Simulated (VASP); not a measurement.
# NiTe2 (P-3m1) in VASP: relaxation of shape and atoms at fixed volume with PBEsol

Aim: the relaxation of shape and atoms at fixed volume of NiTe2 with PBEsol.

Program: VASP 6.6.1. These are calculated values, not measurements. Logs are shortened: lines on timing, memory, paths and dates and some standing lists are left out, and cuts for length are marked.

**1. The cell of the first run**

The structure is trigonal, space group P-3m1 (No. 164). Conventional cell: a = 3.866 Å, b = 3.866 Å, c = 5.210 Å, α = 90.00°, β = 90.00°, γ = 120.00°. Ni (site symmetry -3m) has 6 Te at 2.59 Å within 3.4 Å. Te (site symmetry 3m) has 3 Ni at 2.59 Å and 6 Te at 3.42 to 3.44 Å within 3.5 Å.

**2. Relaxation of shape and atoms at fixed volume, PBEsol (22.47 Å³/atom)**

File INCAR:

```
SYSTEM = NiTe2
PREC = Accurate
ENCUT = 600
EDIFF = 1E-7
ISMEAR = 0
SIGMA = 0.1
LREAL = .False.
LASPH = .True.
NELM = 80
ALGO = Normal
ISIF = 4
LWAVE = .False.
LCHARG = .False.
GGA = PS
IBRION = 2
NSW = 50
EDIFFG = -0.01
```

File KPOINTS:

```
regular mesh
0
Gamma
  12 12 8
  0 0 0
```

File POSCAR:

```
NiTe2
1.0
    3.8655481603      0.0000000000      0.0000000000
   -1.9327740802      3.3476629064      0.0000000000
    0.0000000000      0.0000000000      5.2096516076
Ni Te
1 2
Direct
    0.0000000000      0.0000000000      0.0000000000
    0.3333333333      0.6666666667      0.2513772644
    0.6666666667      0.3333333333      0.7486227356
```

Potentials or basis: VASP PAW PBE potentials, release 64 (Ni, Te).

Command:

```sh
$ cat potpaw_PBE.64/Ni/POTCAR potpaw_PBE.64/Te/POTCAR > POTCAR
$ mpirun -np 1 vasp_std > vasp.out
```

OUTCAR:

```text
SYSTEM = NiTe2
   PREC = Accurate
   ENCUT = 600
   EDIFF = 1E-7
   ISMEAR = 0
   LREAL = .False.
   LASPH = .True.
   NELM = 80
   ISIF = 4
   GGA = PS
   IBRION = 2
   NSW = 50
   EDIFFG = -0.01

 ion  position               nearest neighbor table
   1  0.000  0.000  0.000-   2 2.59   3 2.59   3 2.59   2 2.59   3 2.59   2 2.59
   2  0.333  0.667  0.251-   1 2.59   1 2.59   1 2.59   3 3.42   3 3.42   3 3.42   3 3.44   3 3.44
                             3 3.44
   3  0.667  0.333  0.749-   1 2.59   1 2.59   1 2.59   2 3.42   2 3.42   2 3.42   2 3.44   2 3.44
                             2 3.44

  LATTYP: Found a hexagonal cell.
 ALAT       =     3.8655481603
 C/A-ratio  =     1.3477135432

  Lattice vectors:

 A1 = (   3.8655481603,   0.0000000000,   0.0000000000)
 A2 = (  -1.9327740802,   3.3476629064,   0.0000000000)
 A3 = (   0.0000000000,   0.0000000000,   5.2096516076)

Analysis of symmetry for initial positions (statically):
=====================================================================
 Subroutine PRICEL returns:
 Original cell was already a primitive cell.

 Routine SETGRP: Setting up the symmetry group for a
 hexagonal supercell.

 Subroutine GETGRP returns: Found 12 space group operations
 (whereof 12 operations were pure point group operations)
 out of a pool of 24 trial point group operations.

The static configuration has the point symmetry D_3d.

Analysis of symmetry for dynamics (positions and initial velocities):
=====================================================================
 Subroutine PRICEL returns:
 Original cell was already a primitive cell.

 Routine SETGRP: Setting up the symmetry group for a
 hexagonal supercell.

 Subroutine GETGRP returns: Found 12 space group operations
 (whereof 12 operations were pure point group operations)
 out of a pool of 24 trial point group operations.

The dynamic configuration has the point symmetry D_3d.

 Subroutine INISYM returns: Found 12 space group operations
 (whereof 12 operations are pure point group operations),
 and found     1 'primitive' translations

----------------------------------------------------------------------------------------

                                     Primitive cell

  volume of cell :      67.4158

  direct lattice vectors                    reciprocal lattice vectors
     3.865548160  0.000000000  0.000000000     0.258695522  0.149357929  0.000000000
    -1.932774080  3.347662906  0.000000000     0.000000000  0.298715859  0.000000000
     0.000000000  0.000000000  5.209651608     0.000000000  0.000000000  0.191951415

  length of vectors
[... 109 lines left out ...]
   GGA     = PS    functional components
   LHFCALC =     F    Hartree Fock is set to
   AEXX    =    0.0000 exact exchange contribution
   IVDW    =     0    specifies the selected vdW correction
   LEPSILON=     F    determine dielectric tensor
   LRPA    =     F    only Hartree local field effects (RPA)
 conjugate gradient relaxation of ions
 non-spin polarized calculation
 Gauss-broadening in eV      SIGMA  =   0.10
  energy-cutoff  :      600.00
  volume of cell :       67.42
 maximum number of plane-waves:      2288
 NGX is ok and might be reduce to    32
   NGX = 15   NGY = 15   NGZ = 21

--------------------------------------- Ionic step        1  -------------------------------------------

 number of electron      21.9999987 magnetization

 Free energy of the ion-electron system (eV)
  ---------------------------------------------------
  ext. energy  EPLUGINS =         0.00000000
  ---------------------------------------------------
  free energy    TOTEN  =       -13.97679773 eV

  energy without entropy =      -13.96728007  energy(sigma->0) =      -13.97203890

------------------------ aborting loop because EDIFF is reached ----------------------------------------

  FORCE on cell =-STRESS in cart. coord.  units (eV):
  Direction    XX          YY          ZZ          XY          YZ          ZX
  --------------------------------------------------------------------------------------
  -------------------------------------------------------------------------------------
  Total       -1.1056099     -1.1056099     -0.9384991      0.0000000      0.0000000      0.0000000
  in kB      -26.2755005    -26.2755005    -22.3040111      0.0000000      0.0000000      0.0000000
  external PRESSURE =     -24.9516707 kB  Pullay stress =       0.0000000 kB
[... 172 lines left out ...]
--------------------------------------- Ionic step        6  -------------------------------------------

 number of electron      21.9999990 magnetization

 Free energy of the ion-electron system (eV)
  ---------------------------------------------------
  ext. energy  EPLUGINS =         0.00000000
  ---------------------------------------------------
  free energy    TOTEN  =       -13.98165862 eV

  energy without entropy =      -13.97248845  energy(sigma->0) =      -13.97707353

 E-fermi :   8.1507     XC(G=0): -10.6230

 val. band max:        8.1491892839   @ k =  -0.0833   0.2500   0.2500
 cond. band min:       8.1542205133   @ k =   0.0833  -0.0000   0.5000
 fundamental gap:      0.0050312293
 Fermi energy:         8.1506568857

 k-point     1 :       0.0000    0.0000    0.0000
  band No.  band energies     occupation
      1      -5.7509      2.00000
      2      -2.3125      2.00000
      3       1.9960      2.00000
      4       4.4403      2.00000
      5       4.4403      2.00000
      6       5.9536      2.00000
      7       5.9536      2.00000
      8       6.4590      2.00000
      9       8.4238      0.00011
     10       8.4238      0.00011
     11       9.1001      0.00000
     12       9.1001      0.00000
     13      10.4761      0.00000
     14      11.6491      0.00000
[... 401 lines left out ...]
      2      -2.4912      2.00000
      3       2.5731      2.00000
      4       4.3024      2.00000
      5       4.4848      2.00000
      6       5.4442      2.00000
      7       5.8461      2.00000
      8       6.2425      2.00000
      9       6.8281      2.00000
     10       7.6239      2.00000
     11       8.6690      0.00000
     12       9.4298      0.00000
     13       9.7115      0.00000
     14      12.3846      0.00000
     15      13.9199      0.00000

 [... further k-points ...]

------------------------ aborting loop because EDIFF is reached ----------------------------------------

  FORCE on cell =-STRESS in cart. coord.  units (eV):
  Direction    XX          YY          ZZ          XY          YZ          ZX
  --------------------------------------------------------------------------------------
  -------------------------------------------------------------------------------------
  Total       -0.6855840     -0.6855840     -0.6862515      0.0000000      0.0000000     -0.0000000
  in kB      -16.2933268    -16.2933268    -16.3091907      0.0000000      0.0000000     -0.0000000
  external PRESSURE =     -16.2986148 kB  Pullay stress =       0.0000000 kB
[... 18 lines left out ...]
  FREE ENERGIE OF THE ION-ELECTRON SYSTEM (eV)
  ---------------------------------------------------
  free  energy   TOTEN  =       -13.9816586209 eV

  energy  without entropy=      -13.9724884474  energy(sigma->0) =      -13.97707353

 reached required accuracy - stopping structural energy minimisation
```

CONTCAR:

```text
NiTe2
   1.00000000000000
     3.8486173765682761    0.0000000000044742    0.0000000000000000
    -1.9243086883300446    3.3330004175756480    0.0000000000000000
    -0.0000000000000000    0.0000000000000000    5.2555888821159424
  Ni              Te
     1     2
Direct
     0.0000000000000000    0.0000000000000000    0.0000000000000000
     0.3333333332999970    0.6666666667000030    0.2469468247698412
     0.6666666667000030    0.3333333332999970    0.7530531752301588

  0.00000000E+00  0.00000000E+00  0.00000000E+00
  0.00000000E+00  0.00000000E+00  0.00000000E+00
  0.00000000E+00  0.00000000E+00  0.00000000E+00
```

Run time: 20 min. Hardware: 1 thread of Oxide Virtual Turin-like, shared host; peak memory 0.3 GiB.

Results:

* Free energy: -13.9817 eV
* Energy gained by relaxing: 1.6 meV/atom
* Ionic steps: 6
* Pressure after relaxing: -1.6 GPa
* Band gap on the k mesh: zero (bands 11 and 12 overlap by 1.51 eV)

The path:
```tsv
step	energy change (eV)	largest force (eV/Å)	pressure (GPa)	volume (Å³)
1	0.0000	0.1758	-2.50	67.42
2	-0.0027	0.1080	-2.21	67.42
3	-0.0046	0.0070	-1.71	67.42
4	-0.0046	0.0149	-1.69	67.42
5	-0.0048	0.0063	-1.66	67.42
6	-0.0049	0.0000	-1.63	67.42
```

Final structure:
```
CELL_PARAMETERS angstrom
3.84862 0.00000 0.00000
-1.92431 3.33300 0.00000
0.00000 0.00000 5.25559
ATOMIC_POSITIONS crystal
Ni 0.00000 0.00000 0.00000
Te 0.33333 0.66667 0.24695
Te 0.66667 0.33333 0.75305
```

Levels at points of the mesh, in eV from the Fermi level:
| k point | band 9 | band 10 | band 11 | band 12 | band 13 | band 14 |
| --- | --- | --- | --- | --- | --- | --- |
| (0.00, 0.00, 0.00) | 0.27 | 0.27 | 0.95 | 0.95 | 2.33 | 3.50 |
| (0.50, 0.00, 0.00) | -2.04 | -2.00 | -1.80 | -0.03 | 2.04 | 3.18 |
| (0.00, 0.00, 0.50) | -0.74 | -0.25 | -0.25 | 1.66 | 1.66 | 4.53 |
| (0.50, 0.00, 0.50) | -2.05 | -1.96 | -0.41 | 0.45 | 1.10 | 4.38 |

Caveat: the PAW data sets were made with another functional, which shifts forces and pressure a little; spin-orbit coupling is left out, which moves the levels of the heavy elements. Spin polarisation is off, so any magnetic state and its effect on volume and gap are missing.
